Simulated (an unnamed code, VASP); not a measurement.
# LuAs: VASP beside the unnamed code, part 2 of 2

Aim: how closely do two programs agree when they are given the same cell, functional and k mesh? The cell is taken from a series of runs on this material, whose earlier steps may have relaxed, scaled, displaced or heated it; both programs get it as it stands.

VASP 6.6.1 and the unnamed code.

So far. Step 2 (VASP: zone-centre phonons, PBEsol): The data set Lu_3 holds the 4f electrons frozen in the core, so no f bands or f moments appear.

## 3. The unnamed code: zone-centre phonons, PBEsol

Level of this step: the unnamed code beside VASP: Kohn-Sham DFT, plane waves, PBEsol (unnamed code).

The unnamed code runs on its PAW soft_1 files.

The same cell, functional, mesh and smearing now go to the unnamed code, which takes its cutoff from its data sets.

Contents of input.yaml:

```yaml
crystal:
  lattice:
    - [0.0, 2.7763734323, 2.7763734323]
    - [2.7763734323, 0.0, 2.7763734323]
    - [2.7763734323, 2.7763734323, 0.0]
  atoms:
    - { symbol: Lu, position: [0.5, 0.5, 0.5] }
    - { symbol: As, position: [0.0, 0.0, 0.0] }
kpoints:
  mp_grid: { grid: [12, 12, 12] }
hamiltonian:
  xc: pbesol
  pseudopotentials: { kind: paw, paw: { folder: soft_1 }, xc_functional: pbe }
scf:
  occupations: { method: methfessel_paxton, width: 0.2 }
output:
  eigenvalues: true
phonons:
  method: dfpt
  qmesh: [4, 4, 4]
  temperatures: { t_max: 1000, t_step: 50 }
  qpath:
    path:
      - [[0.0, 0.0, 0.0], [0.5, 0.0, 0.5], [0.625, 0.25, 0.625]]
      - [[0.375, 0.375, 0.75], [0.0, 0.0, 0.0], [0.5, 0.5, 0.5], [0.5, 0.25, 0.75], [0.5, 0.0, 0.5]]
    npoints: 10
```

On the command line:

```bash
dft run input.yaml --threads 4 --pin off --max-ram 10240MiB --backend cpu --events-out ev --progress --plain --runs-dir out
```

Numbers of over 12 decimals in the logs are rounded to 6 here.

The log of the run:

```text
Engine: dft, aarch64-unknown-linux-gnu
Pseudopotentials: kind: paw
Pseudopotential: Lu, paw, valence charge 25, recommended cutoff 420 eV (normal), soft_1/Lu.paw
Pseudopotential: As, paw, valence charge 15, recommended cutoff 420 eV (normal), soft_1/As.paw
Functional definition: PBEsol
  exchange = pbesol_x
  correlation = pbesol_c
Crystal: 2 atoms, lattice volume = 42.802 Å³
Basis set: ecut = 420 eV, 869 PW (Γ), exchange–correlation on 54×54×54 points (8 copies of the dense FFT grid, shifted against one another)
Bands: 24, of which v1, the nominal top of the filled ones, is band 20 counted from 1 (19 counted from 0)
Symmetry: 48 space group operations
k-points: 72 of 1728
Non-local potential: Lu, projectors of the file, l = 0: 3, l = 1: 2, l = 2: 2, l = 3: 3
Non-local potential: As, projectors of the file, l = 0: 2, l = 1: 2, l = 2: 3, l = 3: 1
PAW form: soft (Blöchl's): semilocal exchange-correlation on the pseudo side does not see the compensation charge
PAW frozen core: Lu, regenerated for the run's functional, and the local potential with it (the file was generated under x = pbe(κ = 0.804, μ = 0.219515), c = pbe(β = 0.066725))
PAW frozen core: As, regenerated for the run's functional, and the local potential with it (the file was generated under x = pbe(κ = 0.804, μ = 0.219515), c = pbe(β = 0.066725))
PAW one-centre angular grid: Lu, 590 points (default); XC on 64 Gauss nodes
PAW one-centre angular grid: As, 590 points (default); XC on 64 Gauss nodes
Initial density: superposition of atomic densities (chi_scale 0.1, normalization cell, long waves kept (reshape's long-wave potential 0.00 eV rms))
Initial wavefunctions: pseudopotential atomic-orbital guess
Functional: x = pbesol(κ = 0.804, μ = 0.123457), c = pbesol(β = 0.046)
SCF iter   1: F=—  HF=-19428.695703 eV  |F-HF|=—  |Δ(HF+E_count)|=         —  Δρ=6.18e-2  dr2=1.75e0  ethr=3.10e-3  ⟨swp⟩=5.3  Hψ=8359  notcnv=0
preconditioner: auto → Kerker (q_TF=auto, 2.698 Å⁻¹)  [metal: Δε(μ)=0.074 eV  Ē_g=19.367 eV  σ=0.200 eV  W_gap=0.31  n_scr=14 (ndim 8)  ℏωp=35.0 eV  f_vac=0.000  D(μ)=0.39/eV (n_scr^D=0)]
SCF iter   2: F=—  HF=-19428.261418 eV  |F-HF|=—  |Δ(HF+E_count)|=   4.34e-1  S|Δr|=    0.00e0  Δρ=3.08e-2  dr2=4.11e-1  ethr=3.10e-3  ⟨swp⟩=3.5  Hψ=4125  notcnv=0  defer=1
SCF iter   3: F=—  HF=-19428.171283 eV  |F-HF|=—  |Δ(HF+E_count)|=   9.01e-2  S|Δr|=    0.00e0  Δρ=2.04e-2  dr2=1.70e-1  ethr=1.03e-3  ⟨swp⟩=3.7  Hψ=4639  notcnv=0
SCF iter   4: F=—  HF=-19428.045841 eV  |F-HF|=—  |Δ(HF+E_count)|=   1.25e-1  S|Δr|=    0.00e0  Δρ=6.68e-3  dr2=1.10e-2  ethr=4.25e-4  ⟨swp⟩=3.2  Hψ=4503  notcnv=0
SCF iter   5: F=—  HF=-19428.057124 eV  |F-HF|=—  |Δ(HF+E_count)|=   1.13e-2  S|Δr|=    0.00e0  Δρ=3.02e-3  dr2=2.99e-3  ethr=2.75e-5  ⟨swp⟩=2.8  Hψ=3803  notcnv=0
SCF iter   6: F=—  HF=-19428.056580 eV  |F-HF|=—  |Δ(HF+E_count)|=   5.44e-4  S|Δr|=    0.00e0  Δρ=7.02e-4  dr2=1.62e-4  ethr=7.48e-6  ⟨swp⟩=2.9  Hψ=3574  notcnv=0
SCF iter   7: F=—  HF=-19428.056831 eV  |F-HF|=—  |Δ(HF+E_count)|=   2.50e-4  S|Δr|=    0.00e0  Δρ=3.18e-4  dr2=4.67e-5  ethr=4.05e-7  ⟨swp⟩=3.0  Hψ=3562  notcnv=0
SCF iter   8: F=—  HF=-19428.056829 eV  |F-HF|=—  |Δ(HF+E_count)|=   1.70e-6  S|Δr|=    0.00e0  Δρ=8.37e-5  dr2=4.40e-6  ethr=1.17e-7  ⟨swp⟩=2.3  Hψ=3395  notcnv=0
SCF iter   9: F=—  HF=-19428.056828 eV  |F-HF|=—  |Δ(HF+E_count)|=   4.81e-7  S|Δr|=    0.00e0  Δρ=1.90e-5  dr2=1.72e-7  ethr=1.10e-8  ⟨swp⟩=3.1  Hψ=3880  notcnv=0
SCF iter  10: F=—  HF=-19428.056829 eV  |F-HF|=—  |Δ(HF+E_count)|=   9.39e-7  S|Δr|=    0.00e0  Δρ=4.76e-6  dr2=7.81e-9  ethr=4.30e-10  ⟨swp⟩=2.0  Hψ=3188  notcnv=0
SCF iter  11: F=—  HF=-19428.056829 eV  |F-HF|=—  |Δ(HF+E_count)|=  6.04e-10  S|Δr|=    0.00e0  Δρ=6.43e-7  dr2=2.60e-10  ethr=1.95e-11  ⟨swp⟩=3.2  Hψ=3917  notcnv=0
SCF iter  12: F=—  HF=-19428.056829 eV  |F-HF|=—  |Δ(HF+E_count)|=  7.39e-10  S|Δr|=    0.00e0  Δρ=2.70e-7  dr2=1.99e-11  ethr=1.00e-12  ⟨swp⟩=3.3  Hψ=4165  notcnv=0
SCF iter  13: F=-19428.056829 eV  HF=-19428.056829 eV  |F-HF|=3.64e-12  |Δ(HF+E_count)|=  1.46e-11  S|Δr|=    0.00e0  Δρ=4.83e-8  dr2=6.70e-13  ethr=1.00e-12  ⟨swp⟩=8.4  Hψ=12219  notcnv=0
SCF 1 converged in 13 iterations: F = -19428.056829 eV  dr2 = 6.70e-13
  greatest PAW one-centre occupation: 0.999 electrons in one spin orbital (limit 2), on the As atom at site 1 (counted from 0), in its partial waves of l = 2
Initial density: read from a saved state, or passed on in memory by an earlier SCF of this step, an earlier step, the calling program or the single point that the run made first
iter 1 solved again at ethr=2.24e-9 eV; its pass at ethr=3.10e-3 eV (dr2=8.97e-7 eV) is discarded
SCF iter   1: F=—  HF=-19428.056829 eV  |F-HF|=—  |Δ(HF+E_count)|=         —  Δρ=1.78e-7  dr2=7.91e-12  ethr=2.24e-9  ⟨swp⟩=6.8  Hψ=18770  notcnv=0
preconditioner: auto → none  [insulator: Δε(μ)=0.157 eV  Ē_g=19.676 eV  σ=0.200 eV  W_gap=0.55  n_scr=14 (ndim 8)  ℏωp=35.0 eV  f_vac=0.000  D(μ)=0.18/eV (n_scr^D=0)  ε∞_Penn≈4.2]
SCF iter   2: F=-19428.056829 eV  HF=-19428.056829 eV  |F-HF|=1.46e-11  |Δ(HF+E_count)|=   7.83e-7  S|Δr|=    0.00e0  Δρ=1.39e-7  dr2=7.46e-12  ethr=1.00e-12  ⟨swp⟩=9.6  Hψ=11333  notcnv=0
SCF 2 converged in 2 iterations: F = -19428.056829 eV  dr2 = 7.46e-12
phonons: the bands overlap, so this run is a metal and interpolates without the dipole-dipole term. If the crystal is really an insulator or semiconductor, its LO-TO splitting is missing
NSCF: frozen V_eff on 72 k-points
NSCF: frozen V_eff on 163 k-points
DFPT response loops at q = (0, 0, 0) (fractional): preconditioner auto → Kerker (q_TF=auto, 2.698 Å⁻¹) (partly filled bands, converged f_vac=0.000); β = 1.00, the filter's whole step (`scf.mixing.beta` (0.50) is not read by the response loops under this deck's `scf.mixing.preconditioner`; to damp them name `kerker` or `kerker_dos`, under which they read `scf.mixing.beta`, and type it under 1.00, their step now; both keys bind the ground state too); Broyden in place of MSR1
NSCF: frozen V_eff on 1872 k-points
DFPT response loops at q = (0, 0, 0.25) (fractional): mixed as the last ones told, above
NSCF: frozen V_eff on 952 k-points
DFPT response loops at q = (0, 0, -0.5) (fractional): mixed as the last ones told, above
NSCF: frozen V_eff on 1020 k-points
DFPT response loops at q = (0, 0.25, 0.25) (fractional): mixed as the last ones told, above
NSCF: frozen V_eff on 3456 k-points
DFPT response loops at q = (0, 0.25, -0.5) (fractional): mixed as the last ones told, above
NSCF: frozen V_eff on 1872 k-points
DFPT response loops at q = (0, 0.25, -0.25) (fractional): mixed as the last ones told, above
NSCF: frozen V_eff on 560 k-points
DFPT response loops at q = (0, -0.5, -0.5) (fractional): mixed as the last ones told, above
NSCF: frozen V_eff on 1020 k-points
DFPT response loops at q = (0.25, -0.5, -0.25) (fractional): mixed as the last ones told, above
SCF converged after 13 iterations
Stability not checked: this state was not tested for a lower state beside it, because cold or Methfessel-Paxton smearing, or corrected tetrahedra, fill the levels in a way that the test cannot read (fill_not_monotonic; see scf.lower_state_search)
Free energy (F): -19428.056829 eV
Harris-Foulkes:  -19428.056829 eV  (|F-HF|=3.64e-12)
Internal energy: -19428.057508 eV  (E = F + TS)
E sigma→0 (E₀):  -19428.056999 eV
Entropy (-TS):   0.000679 eV (0.339 meV/atom)
Fermi energy:    14.102850 eV
--- Per-component energies (eV) ---
  E_band       = -151.237583
  E_kinetic    = 521.580088
  E_local      = -8363.049565  (includes V_loc(G=0)·N_el)
  E_nonlocal   = 291.948030
  E_hartree    = 3782.630763
  E_xc         = -279.314644
  E_vxc        = -329.811483  (∫ρ·V_xc dr)
  E_paw        = -9271.166034  (= ΣΔE_a)
  E_vpaw       = 162.833899  (= ΣTr[D̂ρ^β])
  E_aug_tail   = -0.000023  (compensation charges beyond the density's cutoff)
  E_ewald      = -6112.844438
  E_core_change = 2.158315  (= ΣΔE_core)
  E_smearing   = 0.000679  (= −TS)
  E_closure    = -0.000000  (closes the sum)
  Σ components = -19428.056829   (vs F -19428.056829, Δ=0.00e0)
--- Band table (eV; the first three rows and the last of 72) ---
  k-point 0: bands = [... 16 lower, 9.5796, 14.9330, 14.9330, 14.9330, 15.6109, 15.6109, 15.6109, 16.6253]
  k-point 1: bands = [... 16 lower, 9.5797, 13.9681, 14.3646, 14.3646, 15.8229, 15.8229, 15.9759, 17.2465]
  k-point 2: bands = [... 16 lower, 9.5800, 12.5832, 13.5550, 13.5550, 16.1714, 16.1974, 16.1974, 18.4592]
  k-point 71: bands = [... 16 lower, 9.5780, 11.2655, 11.2655, 11.3458, 17.2936, 17.2936, 17.7472, 19.5294]
--- Phonons (Γ-DFPT): 2 representative perturbations + reference (Σ response iterations 6) ---
  ASR residual: 1.221e-5 → 0.000e0 eV/Å²; symmetrization residual: 6.769e-6 eV/Å²
  ASR residual per site (eV/Å²): 1.22e-5 1.05e-5
  Γ frequencies (cm⁻¹): 0.00 0.00 0.00 186.14 186.14 186.14
--- Phonons (arbitrary-q DFPT): 8 irreducible q on the 4×4×4 mesh ---
  q = [0.0000, 0.0000, 0.0000] (star 1, of the zone-centre solve; hermiticity 2.03e-6, symmetrization 3.72e-12): 0.00 0.00 0.00 186.14 186.14 186.14
  q = [0.0000, 0.0000, 0.2500] (star 8, 2 solved perturbations on 936 of 1728 k-point pairs; hermiticity 4.37e-7, symmetrization 3.42e-12): 70.91 70.91 98.61 184.49 184.49 214.10
  q = [0.0000, 0.0000, -0.5000] (star 4, 2 solved perturbations on 476 of 1728 k-point pairs; hermiticity 1.75e-13, symmetrization 1.86e-12): 104.09 104.09 154.57 177.68 177.68 207.26
  q = [0.0000, 0.2500, 0.2500] (star 6, 4 solved perturbations in 1608 linear systems a pass and spin channel, the states on 510 of 1728 k-point pairs; hermiticity 9.51e-7, symmetrization 1.06e-12): 52.92 52.92 117.19 192.34 192.34 196.14
  q = [0.0000, 0.2500, -0.5000] (star 24, 4 solved perturbations in 5328 linear systems a pass and spin channel, the states on 1728 of 1728 k-point pairs; hermiticity 7.72e-7, symmetrization 1.53e-12): 90.83 97.63 117.21 185.08 196.22 207.11
  q = [0.0000, 0.2500, -0.2500] (star 12, 4 solved perturbations in 2892 linear systems a pass and spin channel, the states on 936 of 1728 k-point pairs; hermiticity 1.94e-6, symmetrization 6.36e-13): 71.00 103.94 137.19 180.54 201.48 201.69
  q = [0.0000, -0.5000, -0.5000] (star 3, 4 solved perturbations in 886 linear systems a pass and spin channel, the states on 280 of 1728 k-point pairs; hermiticity 1.31e-6, symmetrization 1.95e-12): 74.22 74.22 89.12 185.29 185.29 209.21
  q = [0.2500, -0.5000, -0.2500] (star 6, 4 solved perturbations in 1544 linear systems a pass and spin channel, the states on 510 of 1728 k-point pairs; hermiticity 1.71e-6, symmetrization 8.06e-13): 83.65 83.65 124.98 193.31 204.24 204.24
  sum rule: each row above includes the acoustic sum rule's correction from the zone centre's row sums; it moved no ω² by more than (0.19 cm⁻¹)²
  mesh force constants: q→R imaginary residual 4.48e-18; ASR residual 1.221e-5 → 0.000e0 eV/Å²; symmetrization residual 3.997e-15 eV/Å²
  interpolated dispersion: 62 rows × 6 modes
  density of states and harmonic sums: on the 20×20×20 q-mesh, interpolated from the force constants of a 4×4×4 supercell (no non-analytic term)
  largest difference from the sums on the solved wave vectors: F 1.29e-2 eV, S 1.69e-5 and C_V 4.01e-6 eV/K
  zero-point energy: 0.054019 eV/cell   skipped modes (ω ≤ 0): 3   left out of the sums: 6.25e-5 of the cell's modes: C_V's classical limit lies that fraction below 3 k_B per atom; for a crystal, a wire or a layer, F and S can be off by more, and a phonons.interpolated_qmesh denser along its periods is the remedy for the sampling
```

Wall time 9.6 min (4 threads of Arm Neoverse V1, shared host); peak memory 4.3 GiB.

## 4. Side by side

Known differences besides the potentials themselves: VASP's run holds the zone centre alone; the data sets hold 40 valence electrons in the unnamed code (on its PAW soft_1 files) and 14 in VASP; the cutoff is 420 eV in the unnamed code and 500 eV in VASP; the unnamed code makes its cores anew for this functional, VASP keeps those of its PBE data sets. Total energies have different zeros and are not compared.

Both answers:

```csv
quantity,unnamed code,VASP,difference
optical mode 1 to 3 (cm⁻¹),186.1,186.1,+0.01 %
```

Modes are paired by rising frequency, not by their patterns, so a pair may set unlike modes beside each other; they are those without the splitting of longitudinal modes.

## 5. Results

```yaml
r_m_s_difference_of_the_optical_zone_centre_modes_each_program_s_sorted_by_frequency_zone_centre_phonons_pbesol: 0.024 cm⁻¹
```

**Reading.** The r.m.s. difference of the optical zone-centre modes, each program's sorted by frequency is 0.024 cm⁻¹ (zone-centre phonons, PBEsol). The data sets hold unlike numbers of valence electrons (40 in the unnamed code and 14 in VASP), so part of the differences may come from the potentials. Such differences can come from data sets, numerical settings and the points named under the comparisons, not from the functional's error against experiment.

[Lines on the potential files, build, host, timing and source positions are cut from VASP's logs without a mark.]

[Logs are printed without paths, hosts, clocks, repeated set-up lines and the standing remarks that a program may print on its own settings, such as how far it seeks lower states.]

[Hosts, paths, dates, database ids (printed as entryN), source tags and the programs' standing remarks are cut or masked in the printed files.]

[VASP runs that did not converge can be left out without a line of their own.]
